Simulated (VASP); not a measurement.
# TiH2 (P1) in VASP: relaxation of the atoms with LDA

Aim: the relaxation of the atoms of TiH2 with LDA.

Everything below comes from runs of VASP 6.6.1. Logs are shortened: lines on timing, memory, paths and dates and some standing lists are left out, and cuts for length are marked.

## (1) The cell of the first run

The typed cell holds 3 atoms: a = 3.106 Å, b = 3.106 Å, c = 3.106 Å, α = 118.15°, β = 118.15°, γ = 93.24°.

## (2) Relaxation of the atoms, LDA (atoms moved at random)

Contents of INCAR:

```
SYSTEM = TiH2
ALGO = Normal ; EDIFF = 1E-6
EDIFFG = -0.01 ; ENCUT = 520
IBRION = 2 ; ISIF = 2
ISMEAR = 0 ; LASPH = .TRUE.
LCHARG = .FALSE. ; LREAL = .FALSE.
LWAVE = .FALSE. ; NELM = 100
NSW = 60 ; PREC = Accurate
SIGMA = 0.1
```

Contents of KPOINTS:

```
k-points
0
G
  8 8 9
  0 0 0
```

Contents of POSCAR:

```
TiH2
1.0
   -1.5965000000      1.5965000000      2.1335000000
    1.5965000000     -1.5965000000      2.1335000000
    1.5965000000      1.5965000000     -2.1335000000
Ti H
1 2
Direct
    0.0175770000     -0.0240330000      0.0041110000
    0.2831080000      0.7673200000      0.4750010000
    0.7533430000      0.2516810000      0.4668960000
```

Potentials or basis: VASP PAW LDA potentials, release 64 (Ti_sv, H).

The run is started by

```sh
cat potpaw_LDA.64/Ti_sv/POTCAR potpaw_LDA.64/H/POTCAR > POTCAR
mpirun -np 1 vasp_std > vasp.out
```

OUTCAR:

```text
SYSTEM = TiH2
   EDIFF = 1E-6
   EDIFFG = -0.01
   ENCUT = 520
   IBRION = 2
   ISIF = 2
   ISMEAR = 0
   LASPH = .TRUE.
   LREAL = .FALSE.
   NELM = 100
   NSW = 60
   PREC = Accurate

 ion  position               nearest neighbor table
   1  0.018  0.976  0.004-   2 1.75   3 1.86   3 1.87   3 1.88   2 1.90
   2  0.283  0.767  0.475-   1 1.75   1 1.90
   3  0.753  0.252  0.467-   1 1.86   1 1.87   1 1.88

  LATTYP: Found a body centered tetragonal cell.
 ALAT       =     3.1930000000
 C/A-ratio  =     1.3363607892

  Lattice vectors:

 A1 = (  -1.5965000000,   1.5965000000,   2.1335000000)
 A2 = (   1.5965000000,  -1.5965000000,   2.1335000000)
 A3 = (   1.5965000000,   1.5965000000,  -2.1335000000)

Analysis of symmetry for initial positions (statically):
=====================================================================
 Subroutine PRICEL returns:
 Original cell was already a primitive cell.

 Routine SETGRP: Setting up the symmetry group for a
 body centered tetragonal supercell.

 Subroutine GETGRP returns: Found  1 space group operations
 (whereof  1 operations were pure point group operations)
 out of a pool of 16 trial point group operations.

The static configuration has the point symmetry C_1 .

Analysis of symmetry for dynamics (positions and initial velocities):
=====================================================================
 Subroutine PRICEL returns:
 Original cell was already a primitive cell.

 Routine SETGRP: Setting up the symmetry group for a
 body centered tetragonal supercell.

 Subroutine GETGRP returns: Found  1 space group operations
 (whereof  1 operations were pure point group operations)
 out of a pool of 16 trial point group operations.

The dynamic configuration has the point symmetry C_1 .

 Subroutine INISYM returns: Found  1 space group operations
 (whereof  1 operations are pure point group operations),
 and found     1 'primitive' translations

----------------------------------------------------------------------------------------

                                     Primitive cell

  volume of cell :      21.7516

  direct lattice vectors                    reciprocal lattice vectors
    -1.596500000  1.596500000  2.133500000     0.000000000  0.313185092  0.234356691
     1.596500000 -1.596500000  2.133500000     0.313185092  0.000000000  0.234356691
     1.596500000  1.596500000 -2.133500000     0.313185092  0.313185092  0.000000000

  length of vectors
     3.106355863  3.106355863  3.106355863     0.391162320  0.391162320  0.442910605

  position of ions in fractional coordinates (direct lattice)
     0.017577000  0.975967000  0.004111000
     0.283108000  0.767320000  0.475001000
     0.753343000  0.251681000  0.466896000

  ion indices of the primitive-cell ions
   primitive index   ion index
                 1           1
                 2           2
                 3           3

----------------------------------------------------------------------------------------

 KPOINTS: k-points

Automatic generation of k-mesh.
 Grid dimensions read from file:
 generate k-points for:    8    8    9

 Generating k-lattice:

  Cartesian coordinates                     Fractional coordinates (reciprocal lattice)
     0.000000000  0.039148137  0.029294586     0.125000000  0.000000000  0.000000000
     0.039148137  0.000000000  0.029294586     0.000000000  0.125000000  0.000000000
     0.034798344  0.034798344  0.000000000     0.000000000  0.000000000  0.111111111

  Length of vectors
     0.048895290  0.048895290  0.049212289

  Shift w.r.t. Gamma in fractional coordinates (k-lattice)
     0.000000000  0.000000000  0.000000000

 -----------------------------------------------------------------------------
|                                                                             |
|           W    W    AA    RRRRR   N    N  II  N    N   GGGG   !!!           |
|           W    W   A  A   R    R  NN   N  II  NN   N  G    G  !!!           |
|           W    W  A    A  R    R  N N  N  II  N N  N  G       !!!           |
[... 23 lines left out ...]
            Coordinates               Weight
  0.000000  0.000000  0.000000      1.000000
  0.125000  0.000000 -0.000000      2.000000
  0.250000  0.000000 -0.000000      2.000000
  0.375000  0.000000 -0.000000      2.000000
  0.500000  0.000000 -0.000000      1.000000
  0.000000  0.125000 -0.000000      2.000000
[... 16 lines left out ...]
  0.125000  0.375000 -0.000000      2.000000
  0.250000  0.375000 -0.000000      2.000000
 [... further k-points ...]
   k-points           NKPTS =    290   k-points in BZ     NKDIM =    290   number of bands    NBANDS=     11
   number of dos      NEDOS =    301   number of ions     NIONS =      3
   total plane-waves  NPLWV =  13824
   dimension x,y,z NGX =    24 NGY =   24 NGZ =   24
   dimension x,y,z NGXF=    48 NGYF=   48 NGZF=   48
   ions per type =               1   2
   NGX,Y,Z   is equivalent  to a cutoff of  12.84, 12.84, 12.84 a.u.
   NGXF,Y,Z  is equivalent  to a cutoff of  25.69, 25.69, 25.69 a.u.
 SYSTEM =  TiH2
   PREC   = accura    normal or accurate (medium, high low for compatibility)
   ISTART =      0    job   : 0-new  1-cont  2-samecut
   ICHARG =      2    charge: 1-file 2-atom 10-const
   ISPIN  =      1    spin polarized calculation?
   LNONCOLLINEAR =      F non collinear calculations
   LSORBIT =      F    spin-orbit coupling
   LASPH  =      T    aspherical Exc in radial PAW
   ENCUT  =  520.0 eV  38.22 Ry    6.18 a.u.   5.78  5.78  5.78*2*pi/ulx,y,z
   NELM   =    100;   NELMIN=  2; NELMDL= -5     # of ELM steps
   EDIFF  = 0.1E-05   stopping-criterion for ELM
   LREAL  =      F    real-space projection
   EDIFFG = -.1E-01   stopping-criterion for IOM
   NSW    =     60    number of steps for IOM
   IBRION =      2    ionic relax: 0-MD 1-quasi-New 2-CG
   NFREE  =      1    steps in history (QN), initial steepest desc. (CG)
   ISIF   =      2    stress and relaxation
   ISYM   =      2    0-nonsym 1-usesym 2-fastsym
   POTIM  = 0.5000    time-step for ionic-motion
   TEBEG  =    0.0;   TEEND  =   0.0 temperature during run
   PSTRESS=    0.0 pullay stress
   NELECT =      14.0000    total number of electrons
   NUPDOWN=      -1.0000    fix difference up-down
   EMIN   =  10.00;   EMAX   =-10.00  energy-range for DOS
   EFERMI =   0.00;   METHOD = LEGACY
   ISMEAR =     0;   SIGMA  =   0.10  broadening in eV -4-tet -1-fermi 0-gaus
   EFERMI_NEDOS =   21; number of points for ismear=-14 and -15
   IALGO  =     38    algorithm
   IMIX   =      4    mixing-type and parameters
     AMIX     =   0.40;   BMIX     =  1.00
     AMIX_MAG =   1.60;   BMIX_MAG =  1.00
  volume/ion in A,a.u.               =       7.25        48.93
  Fermi-wavevector in a.u.,A,eV,Ry     =   1.413472  2.671076 27.183139  1.997904
  Thomas-Fermi vector in A             =   2.535114
   LORBIT       =      0    0 simple, 1 ext, 2 COOP (PROOUT), +10 PAW based schemes
   GGA     = CA    functional components
   LHFCALC =     F    Hartree Fock is set to
   AEXX    =    0.0000 exact exchange contribution
   IVDW    =     0    specifies the selected vdW correction
   LEPSILON=     F    determine dielectric tensor
   LRPA    =     F    only Hartree local field effects (RPA)
 conjugate gradient relaxation of ions
 non-spin polarized calculation
 Gauss-broadening in eV      SIGMA  =   0.10
  energy-cutoff  :      520.00
  volume of cell :       21.75
 maximum number of plane-waves:       600
   NGX = 11   NGY = 11   NGZ = 11

--------------------------------------- Ionic step        1  -------------------------------------------

 number of electron      14.0000000 magnetization

 Free energy of the ion-electron system (eV)
  ---------------------------------------------------
  ext. energy  EPLUGINS =         0.00000000
  ---------------------------------------------------
  free energy    TOTEN  =       -17.17448575 eV

  energy without entropy =      -17.16696401  energy(sigma->0) =      -17.17072488

------------------------ aborting loop because EDIFF is reached ----------------------------------------

  FORCE on cell =-STRESS in cart. coord.  units (eV):
  Direction    XX          YY          ZZ          XY          YZ          ZX
  --------------------------------------------------------------------------------------
  -------------------------------------------------------------------------------------
  Total       -1.3301133     -0.4147544     -0.9794596     -0.0056431     -0.3583612      0.0186685
  in kB      -97.9735282    -30.5499929    -72.1450681     -0.4156595    -26.3961797      1.3750849
  external PRESSURE =     -66.8895297 kB  Pullay stress =       0.0000000 kB
[... 92 lines left out ...]
  FREE ENERGIE OF THE ION-ELECTRON SYSTEM (eV)
  ---------------------------------------------------
  free  energy   TOTEN  =       -17.3203156429 eV

  energy  without entropy=      -17.3128533631  energy(sigma->0) =      -17.31658450

[... ionic steps 4 to 7 ...]

--------------------------------------- Ionic step        8  -------------------------------------------

 number of electron      14.0000000 magnetization

------------------------ aborting loop because EDIFF is reached ----------------------------------------
[... 69 lines left out ...]
--------------------------------------- Ionic step       10  -------------------------------------------

 number of electron      14.0000000 magnetization

 Free energy of the ion-electron system (eV)
  ---------------------------------------------------
  ext. energy  EPLUGINS =         0.00000000
  ---------------------------------------------------
  free energy    TOTEN  =       -17.32750938 eV

  energy without entropy =      -17.32004169  energy(sigma->0) =      -17.32377553

 E-fermi :   7.4611     XC(G=0): -11.8230

 val. band max:        7.4542184756   @ k =  -0.1250  -0.0000   0.2222
 cond. band min:       7.4629348279   @ k =  -0.2500   0.1250   0.0000
 fundamental gap:      0.0087163523
 Fermi energy:         7.4610828352

 k-point     1 :       0.0000    0.0000    0.0000
  band No.  band energies     occupation
      1     -49.0427      2.00000
      2     -25.5083      2.00000
      3     -25.5071      2.00000
      4     -25.4869      2.00000
      5      -2.8941      2.00000
      6       7.1078      2.00000
      7       7.1087      2.00000
      8       7.3674      1.81480
      9       8.3063      0.00000
     10       8.7531      0.00000
     11       9.1434      0.00000
[... 309 lines left out ...]
 k-point    24 :       0.2500    0.3750   -0.0000
  band No.  band energies     occupation
      1     -48.9722      2.00000
      2     -25.8260      2.00000
      3     -25.7075      2.00000
      4     -25.5646      2.00000
      5       1.2284      2.00000
      6       2.1622      2.00000
      7       6.0531      2.00000
      8       8.2906      0.00000
      9       9.2918      0.00000
     10      10.7325      0.00000
     11      11.9233      0.00000

 [... further k-points ...]
[... 5 lines left out ...]
  --------------------------------------------------------------------------------------
  -------------------------------------------------------------------------------------
  Total       -1.1776518     -1.1877635     -1.1826777      0.0005533      0.0007463     -0.0013407
  in kB      -86.7435127    -87.4883190    -87.1137124      0.0407562      0.0549711     -0.0987525
  external PRESSURE =     -87.1151814 kB  Pullay stress =       0.0000000 kB
[... 18 lines left out ...]
  FREE ENERGIE OF THE ION-ELECTRON SYSTEM (eV)
  ---------------------------------------------------
  free  energy   TOTEN  =       -17.3275093775 eV

  energy  without entropy=      -17.3200416906  energy(sigma->0) =      -17.32377553

 reached required accuracy - stopping structural energy minimisation
```

Wall time 2 min (1 thread of Intel Xeon Platinum 8488C (Sapphire Rapids), shared host); peak memory 0.19 GiB.

Results:

```yaml
Free_energy: -17.3275 eV
Energy_gained_by_relaxing: 51.0 meV/atom
Ionic_steps: 10
Pressure_after_relaxing: -8.7 GPa
Largest_force_after_relaxing: 0.006 eV/Å
Band_gap_on_the_k_mesh: zero (bands 7 and 8 overlap by 0.25 eV)
```

Forces on the atoms (eV/Å):
```
Ti   0.000  0.000  0.002
H    0.000 -0.002  0.003
H    0.000  0.002 -0.005
```

Step by step:
```
step  energy change (eV)  largest force (eV/Å)  pressure (GPa)
   1              0.0000                1.6389           -6.69
   2             -0.1305                0.4980           -8.43
   3             -0.1458                0.2553           -8.63
   4             -0.1458                0.2546           -8.63
   5             -0.1500                0.1464           -8.68
   6             -0.1523                0.0966           -8.70
   7             -0.1530                0.0206           -8.71
   8             -0.1530                0.0106           -8.71
   9             -0.1530                0.0110           -8.71
  10             -0.1530                0.0057           -8.71
```

Final structure:
```
CELL_PARAMETERS angstrom
-1.59650 1.59650 2.13350
1.59650 -1.59650 2.13350
1.59650 1.59650 -2.13350
ATOMIC_POSITIONS crystal
Ti 0.01797 0.99828 0.98200
H 0.26794 0.74821 0.48209
H 0.76812 0.24847 0.48192
```

Caveat: the cell differs from its parent crystal (atoms moved at random).
